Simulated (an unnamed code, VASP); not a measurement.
**RuS2 (Laurite) in two plane-wave programs**

Aim: how closely do two programs agree when they are given the same cell, functional and k mesh? The cell is taken from a series of runs on this material, whose earlier steps may have relaxed, scaled, displaced or heated it; both programs get it as it stands.

Main program and level: unnamed code; plane waves, with VASP 6.6.1 beside it; PBE and LDA.

## Step 1: The starting structure

Symmetry: Pa-3, No. 205, cubic system. The conventional cell has a = 5.611 Å, b = 5.611 Å, c = 5.611 Å, α = 90.00°, β = 90.00°, γ = 90.00°. Nearest to Ru lie 6 S at 2.35 Å. Nearest to S lie 1 S at 2.17 Å and 3 Ru at 2.35 Å. Farther neighbours and most contacts between anions are not listed.

## Step 2: unnamed code: single point, PBE

The unnamed code runs on its default PAW (the set named soft_2) files.

A single point takes one fixed geometry, so differences don't come from the geometry; what else differs is listed under the comparison.

input.yaml

```yaml
crystal:
  lattice:
    - [5.6106, 0.0, 0.0]
    - [0.0, 5.6106, 0.0]
    - [0.0, 0.0, 5.6106]
  atoms:
    - { symbol: Ru, position: [0.0, 0.5, 0.5] }
    - { symbol: Ru, position: [0.5, 0.5, 0.0] }
    - { symbol: Ru, position: [0.5, 0.0, 0.5] }
    - { symbol: Ru, position: [0.0, 0.0, 0.0] }
    - { symbol: S, position: [0.38831, 0.11169, 0.88831] }
    - { symbol: S, position: [0.11169, 0.88831, 0.38831] }
    - { symbol: S, position: [0.88831, 0.38831, 0.11169] }
    - { symbol: S, position: [0.61169, 0.61169, 0.61169] }
    - { symbol: S, position: [0.61169, 0.88831, 0.11169] }
    - { symbol: S, position: [0.88831, 0.11169, 0.61169] }
    - { symbol: S, position: [0.11169, 0.61169, 0.88831] }
    - { symbol: S, position: [0.38831, 0.38831, 0.38831] }
kpoints:
  mp_grid: { grid: [4, 4, 4] }
scf:
  occupations: { method: fixed }
hamiltonian:
  xc: pbe
  pseudopotentials: { kind: paw }
output:
  optics:
    e_range: [0, 14]
    de: 0.05
    sigma: 0.15
    nscf_kmesh: { grid: [4, 4, 4] }
    bands: { spectra_wanted_up_to: 14 }
```

The run is started by

```console
> dft run input.yaml --threads 4 --pin off --max-ram 8192MiB --backend cpu --events-out ev --progress --plain --runs-dir out
```

Numbers of over 12 decimals in the logs are rounded to 6 here.

What it wrote:

```text
Engine: dft, aarch64-unknown-linux-gnu
Pseudopotentials: kind: paw
Pseudopotential: Ru, paw, valence charge 16, recommended cutoff 420 eV (normal), Ru.paw
Pseudopotential: S, paw, valence charge 6, recommended cutoff 420 eV (normal), S.paw
Functional definition: PBE
  parameter kappa = 0.804
  parameter beta = 0.066725
  exchange = pbe_x(kappa = kappa, mu = beta*pi^2/3)
  correlation = pbe_c(beta = beta)
Crystal: 12 atoms, lattice volume = 176.615 Å³
Basis set: ecut = 420 eV, 3407 PW (Γ)
Bands: 68, of which v1, the nominal top of the filled ones, is band 56 counted from 1 (55 counted from 0)
Symmetry: 24 space group operations
Space group: Pa-3 (ITA 205), of the structure as read, at distance tolerance 5.6e-5 Å
k-points: 11 of 64
Non-local potential: Ru, projectors of the file, l = 0: 3, l = 1: 2, l = 2: 2, l = 3: 1
Non-local potential: S, projectors of the file, l = 0: 2, l = 1: 2, l = 2: 2
PAW form: soft (Blöchl's): semilocal exchange-correlation on the pseudo side does not see the compensation charge
PAW one-centre angular grid: Ru, 590 points (default); XC on 64 Gauss nodes
PAW one-centre angular grid: S, 110 points (default); XC on 64 Gauss nodes
Initial density: superposition of atomic densities (neutral atoms: chi_scale 0, normalization atom), corrected by the library's trained network
Initial wavefunctions: pseudopotential atomic-orbital guess
Functional: x = pbe(κ = 0.804, μ = 0.219515), c = pbe(β = 0.066725)
SCF iter   1: F=—  HF=-30737.951996 eV  |F-HF|=—  |Δ(HF+E_count)|=         —  Δρ=2.43e-3  dr2=8.74e-3  ethr=1.77e-3  ⟨swp⟩=4.9  Hψ=2470  notcnv=0  defer=100
preconditioner: auto → Resta (q_TF=auto, 2.529 Å⁻¹)  ε∞=10.1  [insulator: Δε(μ)=0.777 eV  Ē_g=8.293 eV  n_scr=56 (ndim 8)  ℏωp=25.0 eV  f_vac=0.000  ε∞_Penn≈10.1]
SCF iter   2: F=—  HF=-30737.949337 eV  |F-HF|=—  |Δ(HF+E_count)|=   2.66e-3  Δρ=1.35e-3  dr2=1.86e-3  ethr=7.80e-6  ⟨swp⟩=2.1  Hψ=1506  notcnv=0  defer=101
SCF iter   3: F=—  HF=-30737.949825 eV  |F-HF|=—  |Δ(HF+E_count)|=   4.88e-4  Δρ=6.86e-4  dr2=3.65e-4  ethr=1.66e-6  ⟨swp⟩=2.1  Hψ=1075  notcnv=0  defer=99
SCF iter   4: F=—  HF=-30737.950191 eV  |F-HF|=—  |Δ(HF+E_count)|=   3.66e-4  Δρ=2.90e-4  dr2=7.00e-5  ethr=3.26e-7  ⟨swp⟩=2.4  Hψ=1062  notcnv=0  defer=60
SCF iter   5: F=—  HF=-30737.950282 eV  |F-HF|=—  |Δ(HF+E_count)|=   9.13e-5  Δρ=6.87e-5  dr2=5.21e-6  ethr=6.25e-8  ⟨swp⟩=2.9  Hψ=1255  notcnv=0  defer=59
SCF iter   6: F=—  HF=-30737.950289 eV  |F-HF|=—  |Δ(HF+E_count)|=   6.30e-6  Δρ=8.08e-6  dr2=5.70e-8  ethr=4.65e-9  ⟨swp⟩=2.1  Hψ=1029  notcnv=0  defer=59
SCF iter   7: F=—  HF=-30737.950289 eV  |F-HF|=—  |Δ(HF+E_count)|=   6.54e-8  Δρ=8.18e-7  dr2=7.88e-10  ethr=5.09e-11  ⟨swp⟩=2.0  Hψ=1237  notcnv=0  defer=59
SCF iter   8: F=—  HF=-30737.950289 eV  |F-HF|=—  |Δ(HF+E_count)|=  6.44e-10  Δρ=1.67e-7  dr2=4.89e-11  ethr=1.00e-12  ⟨swp⟩=2.0  Hψ=1191  notcnv=0  defer=59
SCF iter   9: F=-30737.950289 eV  HF=-30737.950289 eV  |F-HF|=0.00e0  |Δ(HF+E_count)|=  1.46e-11  Δρ=3.55e-8  dr2=2.18e-12  ethr=1.00e-12  ⟨swp⟩=8.5  Hψ=2682  notcnv=0
SCF 1 converged in 9 iterations: F = -30737.950289 eV  dr2 = 2.18e-12
  greatest PAW one-centre occupation: 0.998 electrons in one spin orbital (limit 2), on the Ru atom at site 3 (counted from 0), in its partial waves of l = 0
NSCF: frozen V_eff on 11 k-points
output.optics: what the bands over the 125 summed would add to eps1, eps2 and the energy-loss function is held between a lower and an upper bound (7 Lanczos steps). eps1, eps2 and their loss function (loss_summed_bands) are given on every row as the summed bands alone make them. Along an axis, on a row where the two bounds hold the loss function to about 1 % of the greater of itself and 0.5 % of |1/eps|, its cell (loss_completed) is given, with the completed eps1 and eps2 that it is formed of (a cell that is left empty reads nan in the table and null in the record). The two bounds hold it so along every axis on all 281 rows up to 14.000 eV. [rest of the remark cut]
SCF converged after 9 iterations
Free energy (F): -30737.950289 eV
Harris-Foulkes:  -30737.950289 eV  (|F-HF|=0.00e0)
Internal energy: -30737.950289 eV  (E = F + TS)
E sigma→0 (E₀):  -30737.950289 eV
Fermi energy:    13.395982 eV
--- Per-component energies (eV) ---
  E_band       = -491.132807
  E_kinetic    = 2936.423527
  E_local      = -8130.838810  (includes V_loc(G=0)·N_el)
  E_nonlocal   = 1602.415183
  E_hartree    = 2849.429635
  E_xc         = -1546.974557
  E_vxc        = -1668.111886  (∫ρ·V_xc dr)
  E_paw        = -18648.001693  (= ΣΔE_a)
  E_vpaw       = -929.879394  (= ΣTr[D̂ρ^β])
  E_aug_tail   = -0.000730  (compensation charges beyond the density's cutoff)
  E_ewald      = -9800.402842
  E_smearing   = -0.000000  (= −TS)
  E_closure    = 0.000000  (closes the sum)
  Σ components = -30737.950289   (vs F -30737.950289, Δ=0.00e0)
--- Band table (eV; the first three rows and the last of 11) ---
  k-point 0: bands = [... 52 lower, 12.8689, 12.8689, 12.8689, 13.1845, 14.1490, 16.0229, 16.0229, 16.0229, ... 8 higher]
  k-point 1: bands = [... 52 lower, 12.8455, 12.9625, 13.1440, 13.2462, 14.7956, 15.6224, 15.8980, 16.0262, ... 8 higher]
  k-point 2: bands = [... 52 lower, 13.1190, 13.1190, 13.3960, 13.3960, 15.4885, 15.4885, 15.7442, 15.7442, ... 8 higher]
  k-point 10: bands = [... 52 lower, 12.7276, 12.7276, 12.7276, 12.7276, 15.6833, 15.6833, 15.6833, 15.6833, ... 8 higher]
```

Wall time 67 s (4 threads of Arm Neoverse V1, shared host); peak memory 1.7 GiB.

## Step 3: VASP: single point, PBE

The same cell, functional and mesh now go to VASP, with its own data sets.

Lines of VASP's logs that name or quote its potential files are left out.

INCAR

```
SYSTEM = RuS2
PREC = Accurate
ENCUT = 400
EDIFF = 1E-06
NELM = 120
ISMEAR = 0
SIGMA = 0.01
LREAL = .FALSE.
ALGO = Normal
GGA = PE
NBANDS = 64
LASPH = .TRUE.
LORBIT = 11
LWAVE = .FALSE.
LCHARG = .FALSE.
ISIF = 2
GGA_COMPAT = .FALSE.
EFERMI = MIDGAP
KPAR = 2
```

POSCAR

```
RuS2
1.0
    5.6106000000      0.0000000000      0.0000000000
    0.0000000000      5.6106000000      0.0000000000
    0.0000000000      0.0000000000      5.6106000000
Ru S
4 8
Direct
    0.0000000000      0.5000000000      0.5000000000
    0.5000000000      0.5000000000      0.0000000000
    0.5000000000      0.0000000000      0.5000000000
    0.0000000000      0.0000000000      0.0000000000
    0.3883100000      0.1116900000      0.8883100000
    0.1116900000      0.8883100000      0.3883100000
    0.8883100000      0.3883100000      0.1116900000
    0.6116900000      0.6116900000      0.6116900000
    0.6116900000      0.8883100000      0.1116900000
    0.8883100000      0.1116900000      0.6116900000
    0.1116900000      0.6116900000      0.8883100000
    0.3883100000      0.3883100000      0.3883100000
```

KPOINTS

```
Automatic mesh
0
Gamma
4 4 4
0 0 0
```

PAW data sets: Ru_pv and S (PBE family, release 64).

The run is started by

```console
> mpirun -np 2 vasp_std
```

What it wrote:

```text
[banner, memory and clock lines left out]
running    2 mpi-ranks, on    1 nodes
 distrk:  each k-point on    1 cores,    2 groups
 distr:  one band on    1 cores,    1 groups

 POSCAR found type information on POSCAR RuS
 POSCAR found :  2 types and      12 ions
 LDA part: xc-table for (Slater+PW92), standard interpolation
 POSCAR, INCAR and KPOINTS ok, starting setup
 FFT: planning ... GRIDC
 FFT: planning ... GRID_SOFT
 FFT: planning ... GRID
 WAVECAR not read
 entering main loop
       N       E                     dE             d eps       ncg     rms          rms(c)
DAV:   1     0.868283706103E+03    0.86828E+03   -0.49197E+04  1608   0.130E+03
DAV:   2    -0.164208586810E+02   -0.88470E+03   -0.85430E+03  1592   0.379E+02
DAV:   3    -0.767442376230E+02   -0.60323E+02   -0.58880E+02  1712   0.913E+01
DAV:   4    -0.783232658740E+02   -0.15790E+01   -0.15686E+01  1640   0.151E+01
DAV:   5    -0.783579325991E+02   -0.34667E-01   -0.34657E-01  1744   0.220E+00    0.379E+01
DAV:   6    -0.772183445246E+02    0.11396E+01   -0.10964E+01  1512   0.179E+01    0.167E+01
DAV:   7    -0.768589407326E+02    0.35940E+00   -0.50631E+00  1512   0.131E+01    0.132E+01
DAV:   8    -0.765425610450E+02    0.31638E+00   -0.10604E+00  1464   0.602E+00    0.708E-01
DAV:   9    -0.765406956633E+02    0.18654E-02   -0.71906E-02  1576   0.104E+00    0.377E-01
DAV:  10    -0.765405513053E+02    0.14436E-03   -0.62098E-03  1544   0.386E-01    0.190E-01
DAV:  11    -0.765406734508E+02   -0.12215E-03   -0.90063E-04  1552   0.138E-01    0.737E-02
DAV:  12    -0.765406975744E+02   -0.24124E-04   -0.24620E-04  1536   0.805E-02    0.542E-02
DAV:  13    -0.765406951805E+02    0.23939E-05   -0.17451E-05  1568   0.243E-02    0.229E-02
DAV:  14    -0.765406937566E+02    0.14239E-05   -0.51204E-06  1152   0.112E-02    0.657E-03
DAV:  15    -0.765406931984E+02    0.55812E-06   -0.38897E-07   704   0.295E-03
   1 F= -.76540693E+02 E0= -.76540693E+02  d E =0.000000E+00
```

From OUTCAR (step 3):

```text
ion  position               nearest neighbor table
   1  0.000  0.500  0.500-   6 2.35   7 2.35   8 2.35  10 2.35  11 2.35  12 2.35
   2  0.500  0.500  0.000-   5 2.35   7 2.35   8 2.35   9 2.35  11 2.35  12 2.35
   3  0.500  0.000  0.500-   5 2.35   6 2.35   8 2.35   9 2.35  10 2.35  12 2.35
   4  0.000  0.000  0.000-   5 2.35   6 2.35   7 2.35   9 2.35  10 2.35  11 2.35
   5  0.388  0.112  0.888-   9 2.17   3 2.35   4 2.35   2 2.35
   6  0.112  0.888  0.388-  10 2.17   3 2.35   4 2.35   1 2.35
   7  0.888  0.388  0.112-  11 2.17   2 2.35   4 2.35   1 2.35
   8  0.612  0.612  0.612-  12 2.17   2 2.35   3 2.35   1 2.35
   9  0.612  0.888  0.112-   5 2.17   3 2.35   4 2.35   2 2.35
  10  0.888  0.112  0.612-   6 2.17   3 2.35   4 2.35   1 2.35
  11  0.112  0.612  0.888-   7 2.17   2 2.35   4 2.35   1 2.35
  12  0.388  0.388  0.388-   8 2.17   2 2.35   3 2.35   1 2.35

  LATTYP: Found a simple cubic cell.
 ALAT       =     5.6106000000

 Subroutine GETGRP returns: Found 24 space group operations
 (whereof  6 operations were pure point group operations)

The static configuration has the point symmetry S_6 .
 The point group associated with its full space group is T_h .

 Found     11 irreducible k-points:

   k-points           NKPTS =     11   k-points in BZ     NKDIM =     11   number of bands    NBANDS=     64

   dimension x,y,z NGX =    40 NGY =   40 NGZ =   40
   dimension x,y,z NGXF=    80 NGYF=   80 NGZF=   80

   ENCUT  =  400.0 eV  29.40 Ry    5.42 a.u.   9.15  9.15  9.15*2*pi/ulx,y,z

   NELECT =     104.0000    total number of electrons

 k-points in reciprocal lattice and weights: Automatic mesh
   0.00000000  0.00000000  0.00000000       0.016
   0.25000000  0.00000000  0.00000000       0.094
   0.50000000  0.00000000  0.00000000       0.047
   0.25000000  0.25000000  0.00000000       0.188
   0.50000000  0.25000000  0.00000000       0.094
  -0.25000000  0.50000000  0.00000000       0.094
   0.50000000  0.50000000  0.00000000       0.047
   0.25000000  0.25000000  0.25000000       0.125
   0.50000000  0.25000000  0.25000000       0.188
   0.50000000  0.50000000  0.25000000       0.094
   0.50000000  0.50000000  0.50000000       0.016

 average (electrostatic) potential at core
       1 -69.8575       2 -69.8575       3 -69.8575       4 -69.8575       5 -83.2900
       6 -83.2900       7 -83.2900       8 -83.2900       9 -83.2900      10 -83.2900
      11 -83.2900      12 -83.2900

 E-fermi :   9.3667

 k-point     1 :       0.0000    0.0000    0.0000
  band No.  band energies     occupation
    ...
     48       8.3731      2.00000
     49       8.4647      2.00000
     50       8.4647      2.00000
     51       8.4647      2.00000
     52       8.7794      2.00000
     53       9.7417      0.00000
     54      11.6098      0.00000
     55      11.6098      0.00000
     56      11.6098      0.00000
     57      11.7387      0.00000
    ...

 k-point     2 :       0.2500    0.0000    0.0000
  band No.  band energies     occupation
    ...
     48       8.4271      2.00000
     49       8.4416      2.00000
     50       8.5584      2.00000
     51       8.7398      2.00000
     52       8.8409      2.00000
     53      10.3904      0.00000
     54      11.2128      0.00000
     55      11.4881      0.00000
     56      11.6246      0.00000
     57      11.6640      0.00000
    ...

 k-point     3 :       0.5000    0.0000    0.0000
  band No.  band energies     occupation
    ...
     48       8.5510      2.00000
     49       8.7133      2.00000
     50       8.7133      2.00000
     51       8.9917      2.00000
     52       8.9917      2.00000
     53      11.0821      0.00000
     54      11.0821      0.00000
     55      11.3407      0.00000
     56      11.3407      0.00000
     57      12.2149      0.00000
    ...

  Total        3.4614058      3.4614058      3.4614058     -0.0000000     -0.0000000     -0.0000000
  in kB       31.4003998     31.4003998     31.4003998     -0.0000000     -0.0000000     -0.0000000
  external PRESSURE =      31.4003998 kB  Pullay stress =       0.0000000 kB

  energy-cutoff  :      400.00
  volume of cell :      176.62
      direct lattice vectors                 reciprocal lattice vectors
     5.610600000  0.000000000  0.000000000     0.178234057  0.000000000  0.000000000
     0.000000000  5.610600000  0.000000000     0.000000000  0.178234057  0.000000000
     0.000000000  0.000000000  5.610600000     0.000000000  0.000000000  0.178234057

 POSITION                                       TOTAL-FORCE (eV/Angst)
 -----------------------------------------------------------------------------------
      0.00000      2.80530      2.80530        -0.000000      0.000000      0.000000
      2.80530      2.80530      0.00000        -0.000000      0.000000      0.000000
      2.80530      0.00000      2.80530        -0.000000      0.000000      0.000000
      0.00000      0.00000      0.00000        -0.000000      0.000000      0.000000
      2.17865      0.62665      4.98395        -0.121740      0.121740     -0.121740
      0.62665      4.98395      2.17865         0.121740     -0.121740     -0.121740
      4.98395      2.17865      0.62665        -0.121740     -0.121740      0.121740
      3.43195      3.43195      3.43195         0.121740      0.121740      0.121740
      3.43195      4.98395      0.62665         0.121740     -0.121740      0.121740
      4.98395      0.62665      3.43195        -0.121740      0.121740      0.121740
      0.62665      3.43195      4.98395         0.121740      0.121740     -0.121740
      2.17865      2.17865      2.17865        -0.121740     -0.121740     -0.121740
 -----------------------------------------------------------------------------------
    total drift:                               -0.000000      0.000000     -0.000000

  FREE ENERGIE OF THE ION-ELECTRON SYSTEM (eV)
  ---------------------------------------------------
  free  energy   TOTEN  =       -76.5406931984 eV

  energy  without entropy=      -76.5406931984  energy(sigma->0) =      -76.54069320

 total charge
# of ion       s       p       d       tot
------------------------------------------
    1        0.331   6.311   6.135  12.777
    2        0.331   6.311   6.135  12.777
    3        0.331   6.311   6.135  12.777
    4        0.331   6.311   6.135  12.777
    5        1.342   2.300   0.000   3.643
    6        1.342   2.300   0.000   3.643
    7        1.342   2.300   0.000   3.643
    8        1.342   2.300   0.000   3.643
    9        1.342   2.300   0.000   3.643
   10        1.342   2.300   0.000   3.643
   11        1.342   2.300   0.000   3.643
   12        1.342   2.300   0.000   3.643
--------------------------------------------------
tot         12.062  43.646  24.540  80.249

[... 3 further parts left out ...]
```

This run has no spin polarisation, so a moment on Ru, if there is one, isn't seen.

## Step 4: Side by side

Known differences besides the potentials themselves: fixed occupations in the unnamed code, narrow Gaussian smearing in VASP; the data sets hold 112 valence electrons in the unnamed code (on its default PAW (the set named soft_2) files) and 104 in VASP; the cutoff is 420 eV in the unnamed code and 400 eV in VASP. Total energies have different zeros and are not compared.

The two programs side by side:

```tsv
quantity	unnamed code	VASP	difference
gap on the k mesh (eV)	0.753	0.750	+0.003
```

A gap on the mesh is an upper bound, since the band edges may lie between its points.

[end of part 1 of 2]

[Lines on the potential files, build, host, timing and source positions are cut from VASP's logs without a mark.]

[Logs are printed without paths, hosts, clocks, repeated set-up lines and the standing remarks that a program may print on its own settings, such as how far it seeks lower states.]

[Hosts, paths, dates, database ids (printed as entryN), source tags and the programs' standing remarks are cut or masked in the printed files.]

[VASP runs that did not converge can be left out without a line of their own.]
